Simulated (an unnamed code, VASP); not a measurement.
# Cross-check of TePt between VASP and the unnamed code, part 2 of 2

One calculation is typed for both programs; each brings its own data sets. How far apart do they land? The cell is taken from a series of runs on this material, whose earlier steps may have relaxed, scaled, displaced or heated it; both programs get it as it stands.

VASP 6.6.1 and the unnamed code.

So far: Starting point; the unnamed code: relaxation of cell and atoms, BLYP with D3(BJ).

## (3) VASP: relaxation of cell and atoms, BLYP with D3(BJ)

Level of this step: BLYP with D3(BJ); plane waves and PAW (Te, Pt) (VASP).

The same cell, functional (in two slightly different forms), mesh and smearing now go to VASP, with its own data sets.

Lines of VASP's logs that name or quote its potential files are left out.

INCAR

```
SYSTEM = TePt
PREC = Accurate
ENCUT = 500
EDIFF = 1E-07
NELM = 120
ISMEAR = 0
SIGMA = 0.1
LREAL = .FALSE.
ALGO = Normal
GGA = B5
ALDAX = 1
AGGAX = 1
AGGAC = 1
ALDAC = 0
IVDW = 12
VDW_S6 = 1
VDW_S8 = 2.6996
VDW_A1 = 0.4298
VDW_A2 = 4.2359
NBANDS = 22
LASPH = .TRUE.
LORBIT = 11
LWAVE = .FALSE.
LCHARG = .FALSE.
ISIF = 3
IBRION = 2
NSW = 80
EDIFFG = -0.005
GGA_COMPAT = .FALSE.
NELMIN = 4
KPAR = 2
```

POSCAR

```
TePt
1.0
    1.9815660000      1.1440580000      6.6610330000
   -1.9815660000      1.1440580000      6.6610330000
    0.0000000000     -2.2881150000      6.6610330000
Te Pt
2 2
Direct
    0.5979997535      0.5979997535      0.5980000149
    0.4019997237      0.4019997237      0.4019999851
    0.8703330888      0.8703330888      0.8703333502
    0.1296663884      0.1296663884      0.1296666498
```

KPOINTS

```
Automatic mesh
0
Gamma
9 9 9
0 0 0
```

Potentials, in the order of the species: Te and Pt (PBE family, release 64).

Launch:

```sh
$ mpirun -np 2 vasp_std
```

Numbers of over 12 decimals in the logs are rounded to 6 here.

The program printed:

```text
[banner, memory and clock lines left out]
running    2 mpi-ranks, on    1 nodes
 distrk:  each k-point on    1 cores,    2 groups
 distr:  one band on    1 cores,    1 groups

 POSCAR found type information on POSCAR TePt
 POSCAR found :  2 types and       4 ions
|                                                                             |
|               ----> ADVICE to this user running VASP <----                  |
|                                                                             |
|     You enforced a specific xc type in the INCAR file but a different       |
|     [... a line on the potential file left out ...]
|     I HOPE YOU KNOW WHAT YOU ARE DOING!                                     |
|                                                                             |

 LDA part: xc-table for (Slater(with rela. corr.)+VWN5), standard interpolation
 POSCAR, INCAR and KPOINTS ok, starting setup
 FFT: planning ... GRIDC
 FFT: planning ... GRID_SOFT
 FFT: planning ... GRID
 WAVECAR not read
 entering main loop
       N       E                     dE             d eps       ncg     rms          rms(c)
DAV:   1     0.173830023241E+03    0.17383E+03   -0.13919E+04  3740   0.125E+03
DAV:   2    -0.903484871272E+01   -0.18286E+03   -0.17116E+03  4494   0.238E+02
DAV:   3    -0.166192124913E+02   -0.75844E+01   -0.74400E+01  4504   0.486E+01
DAV:   4    -0.167360445562E+02   -0.11683E+00   -0.11672E+00  4690   0.663E+00
DAV:   5    -0.167378808917E+02   -0.18363E-02   -0.18360E-02  4608   0.780E-01    0.157E+01
DAV:   6    -0.162371061102E+02    0.50077E+00   -0.17834E+00  4100   0.115E+01    0.883E+00
DAV:   7    -0.161477199592E+02    0.89386E-01   -0.36857E-01  3842   0.548E+00    0.323E+00
DAV:   8    -0.161146222801E+02    0.33098E-01   -0.98078E-02  4052   0.279E+00    0.877E-01
DAV:   9    -0.161146409173E+02   -0.18637E-04   -0.13446E-02  4426   0.778E-01    0.293E-01
DAV:  10    -0.161145300728E+02    0.11084E-03   -0.22926E-03  4280   0.329E-01    0.168E-01
DAV:  11    -0.161145227429E+02    0.73299E-05   -0.10789E-04  4424   0.711E-02    0.858E-02
DAV:  12    -0.161145157736E+02    0.69693E-05   -0.23673E-05  4322   0.388E-02    0.515E-02
DAV:  13    -0.161145118529E+02    0.39207E-05   -0.17037E-05  4204   0.306E-02    0.523E-03
DAV:  14    -0.161145118235E+02    0.29399E-07   -0.16254E-06  4466   0.673E-03    0.613E-03
DAV:  15    -0.161145117832E+02    0.40264E-07   -0.23910E-07  3082   0.391E-03
   1 F= -.21567103E+02 E0= -.21562857E+02  d E =-.215671E+02
[... from here on, the cycles between the ionic steps are left out ...]
   2 F= -.21515457E+02 E0= -.21509908E+02  d E =0.516458E-01
   5 F= -.21646629E+02 E0= -.21641643E+02  d E =-.373664E-01
   6 F= -.21646687E+02 E0= -.21641727E+02  d E =-.374247E-01
   7 F= -.21647370E+02 E0= -.21642343E+02  d E =-.682516E-03
   8 F= -.21647403E+02 E0= -.21642388E+02  d E =-.716406E-03
   9 F= -.21647642E+02 E0= -.21642576E+02  d E =-.238277E-03
  10 F= -.21647768E+02 E0= -.21642722E+02  d E =-.364754E-03
  11 F= -.21647771E+02 E0= -.21642722E+02  d E =-.367447E-03
  12 F= -.21647770E+02 E0= -.21642701E+02  d E =0.733776E-06
  13 F= -.21647804E+02 E0= -.21642719E+02  d E =-.331860E-04
  14 F= -.21647806E+02 E0= -.21642718E+02  d E =-.231342E-05
 trial-energy change:   -0.000002  1 .order   -0.000002   -0.000020    0.000017
 step:   0.6118(harm=  0.5819)  dis= 0.00030  next Energy=   -21.647810 (dE=-0.578E-05)
 bond charge predicted
       N       E                     dE             d eps       ncg     rms          rms(c)
DAV:   1    -0.161715435432E+02   -0.12433E-02   -0.55118E-04  3740   0.151E-01    0.255E-02
DAV:   2    -0.161715317083E+02    0.11835E-04   -0.67773E-05  3896   0.727E-02    0.133E-02
DAV:   3    -0.161715295160E+02    0.21923E-05   -0.58719E-06  3854   0.215E-02    0.674E-03
DAV:   4    -0.161715290874E+02    0.42864E-06   -0.10360E-06  4304   0.482E-03    0.308E-03
DAV:   5    -0.161715288264E+02    0.26097E-06   -0.25234E-07  2736   0.329E-03    0.178E-03
DAV:   6    -0.161715287332E+02    0.93231E-07   -0.55374E-08  1936   0.145E-03
  15 F= -.21647810E+02 E0= -.21642723E+02  d E =-.573703E-05
 curvature:  -0.35 expect dE=-0.288E-05 dE for cont linesearch -0.286E-07
 trial: gam= 0.54619 g(F)=  0.199E-05 g(S)=  0.635E-05 ort =-0.135E-05 (trialstep = 0.977E+00)
 search vector abs. value=  0.134E-04
 reached required accuracy - stopping structural energy minimisation
```

Parts of OUTCAR (step 3):

```text
ion  position               nearest neighbor table
   1  0.598  0.598  0.598-   3 2.59   3 2.59   3 2.59   4 3.54   4 3.54   4 3.54   2 3.57   2 3.57
                             2 3.57
   2  0.402  0.402  0.402-   4 2.59   4 2.59   4 2.59   3 3.54   3 3.54   3 3.54   1 3.57   1 3.57
                             1 3.57
   3  0.870  0.870  0.870-   1 2.59   1 2.59   1 2.59   4 2.72   4 2.72   4 2.72   2 3.54   2 3.54
                             2 3.54
   4  0.130  0.130  0.130-   2 2.59   2 2.59   2 2.59   3 2.72   3 2.72   3 2.72   1 3.54   1 3.54
                             1 3.54

  LATTYP: Found a trigonal (rhomboedric) cell.
 ALAT       =     7.0430698667
 COS(alpha) =     0.8416846235

 Subroutine GETGRP returns: Found 12 space group operations
 (whereof 12 operations were pure point group operations)

The static configuration has the point symmetry D_3d.

 Found     85 irreducible k-points:

   k-points           NKPTS =     85   k-points in BZ     NKDIM =     85   number of bands    NBANDS=     22

   dimension x,y,z NGX =    54 NGY =   54 NGZ =   54
   dimension x,y,z NGXF=   108 NGYF=  108 NGZF=  108

   ENCUT  =  500.0 eV  36.75 Ry    6.06 a.u.  12.84 12.84 12.84*2*pi/ulx,y,z

   NELECT =      32.0000    total number of electrons

 k-points in reciprocal lattice and weights: Automatic mesh
   0.00000000  0.00000000  0.00000000       0.001
   0.11111111  0.00000000 -0.00000000       0.008
   0.22222222  0.00000000 -0.00000000       0.008
   0.33333333  0.00000000 -0.00000000       0.008
   0.44444444  0.00000000 -0.00000000       0.008
   0.11111111  0.11111111 -0.00000000       0.008
   0.22222222  0.11111111 -0.00000000       0.016
   0.33333333  0.11111111 -0.00000000       0.016
   0.44444444  0.11111111 -0.00000000       0.016
[...]
0.44444444  0.44444444  0.44444444       0.003
  -0.44444444  0.44444444  0.44444444       0.008

 Edisp (eV)   -5.47751

 average (electrostatic) potential at core
       1 -86.3596       2 -86.3596       3 -65.3668       4 -65.3669

 E-fermi :   8.9570

 k-point     1 :       0.0000    0.0000    0.0000
  band No.  band energies     occupation
    ...
      9       6.0541      2.00000
     10       6.0541      2.00000
     11       7.0480      2.00000
     12       7.0480      2.00000
     13       7.2712      2.00000
     14       9.3936      0.00000
     15       9.3936      0.00000
     16       9.7296      0.00000
     17      10.1616      0.00000
     18      11.7189      0.00000
    ...

 k-point     2 :       0.1111    0.0000   -0.0000
  band No.  band energies     occupation
    ...
     10       5.8531      2.00000
     11       7.0430      2.00000
     12       7.0859      2.00000
     13       7.3416      2.00000
     14       8.3359      2.00000
     15       9.3580      0.00000
     16      10.1342      0.00000
     17      10.7204      0.00000
     18      11.0546      0.00000
     19      11.4000      0.00000
    ...

 k-point     3 :       0.2222    0.0000   -0.0000
  band No.  band energies     occupation
    ...
     11       6.9250      2.00000
     12       7.0035      2.00000
     13       7.2026      2.00000
     14       7.4487      2.00000
     15       8.7889      1.98256
     16       9.2903      0.00000
     17      10.2943      0.00000
     18      10.6942      0.00000
     19      12.0615      0.00000
     20      13.8078      0.00000
    ...

 Edisp (eV)   -5.47628

  Total       0.01052     0.01052     0.01748     0.00000     0.00000     0.00000
  in kB       0.18669     0.18669     0.31018     0.00000     0.00000     0.00000
  external pressure =        0.23 kB  Pullay stress =        0.00 kB

  energy-cutoff  :      500.00
  volume of cell :       90.28
      direct lattice vectors                 reciprocal lattice vectors
     1.988767044  1.148215522  6.589495296     0.251412050  0.145152815  0.050585556
    -1.988767044  1.148215522  6.589495296    -0.251412050  0.145152815  0.050585556
    -0.000000000 -2.296430052  6.589495298     0.000000000 -0.290305629  0.050585578

 POSITION                                       TOTAL-FORCE (eV/Angst)
 -----------------------------------------------------------------------------------
     -0.00000     -0.00000     11.91527        -0.000000     -0.000000     -0.003927
     -0.00000     -0.00000      7.85321        -0.000000      0.000000      0.003927
     -0.00000      0.00000     17.23314         0.000000     -0.000000     -0.002275
     -0.00000     -0.00000      2.53534        -0.000000      0.000000      0.002275
 -----------------------------------------------------------------------------------
    total drift:                                0.000000      0.000637      0.004403

  FREE ENERGIE OF THE ION-ELECTRON SYSTEM (eV)
  ---------------------------------------------------
  free  energy   TOTEN  =       -21.6478097679 eV

  energy  without entropy=      -21.6376354149  energy(sigma->0) =      -21.64272259

 reached required accuracy - stopping structural energy minimisation

 total charge
# of ion       s       p       d       tot
------------------------------------------
    1        1.411   1.874   0.085   3.370
    2        1.411   1.874   0.085   3.370
    3        0.681   0.535   8.165   9.380
    4        0.681   0.535   8.165   9.380
--------------------------------------------------
tot          4.184   4.817  16.501  25.502

[... 3 further parts left out ...]
```

CONTCAR:

```
TePt
   1.00000000000000
     1.9887670436747926    1.1482155220079771    6.5894952962382360
    -1.9887670436747926    1.1482155220079771    6.5894952962382360
    -0.0000000000000000   -2.2964300515967166    6.5894952981716495
  Te              Pt
     2     2
Direct
     0.6027404980825470    0.6027404980825470    0.6027407594676888
     0.3972589791174523    0.3972589791174523    0.3972592405323111
     0.8717481543618254    0.8717481543618254    0.8717484157597770
     0.1282513228381741    0.1282513228381741    0.1282515842402230
```

## (4) Differences

Known differences besides the potentials themselves: the data sets hold 68 valence electrons in the unnamed code (on its default PAW (the set named soft_2) files) and 32 in VASP; the cutoff is 420 eV in the unnamed code and 500 eV in VASP; the unnamed code makes its cores anew for this functional, VASP keeps those of its PBE data sets; VASP's log shows a relativistic correction to its local exchange, the unnamed code's none; the unnamed code adds a Pulay correction to the stress that steers its cell, VASP none. Total energies have different zeros and are not compared.

The two programs side by side:

| quantity | unnamed code | VASP | difference |
| --- | --- | --- | --- |
| volume (Å³) | 90.00 | 90.28 | -0.31 % |
| edge a after relaxation, in the typed setting (Å) | 6.974 | 6.978 | -0.05 % |

## (5) Summary of results

| Property | Result |
| --- | --- |
| difference in volume (relaxation of cell and atoms, BLYP with D3(BJ)) | -0.31 % |

What this shows: The difference in volume is -0.31 % (relaxation of cell and atoms, BLYP with D3(BJ)), within the 1.2 % picked in this series as the mark of a large difference, as far as the stopping tolerances let one tell. The data sets hold unlike numbers of valence electrons (68 in the unnamed code and 32 in VASP), so part of the differences may come from the potentials. 3 further pairs of this series are not shown here. Such differences can come from data sets, numerical settings and the points named under the comparisons, not from the functional's error against experiment.

[Lines on the potential files, build, host, timing and source positions are cut from VASP's logs without a mark.]

[Logs are printed without paths, hosts, clocks, repeated set-up lines and the standing remarks that a program may print on its own settings, such as how far it seeks lower states.]

[Hosts, paths, dates, database ids (printed as entryN), source tags and the programs' standing remarks are cut or masked in the printed files.]

[VASP runs that did not converge can be left out without a line of their own.]
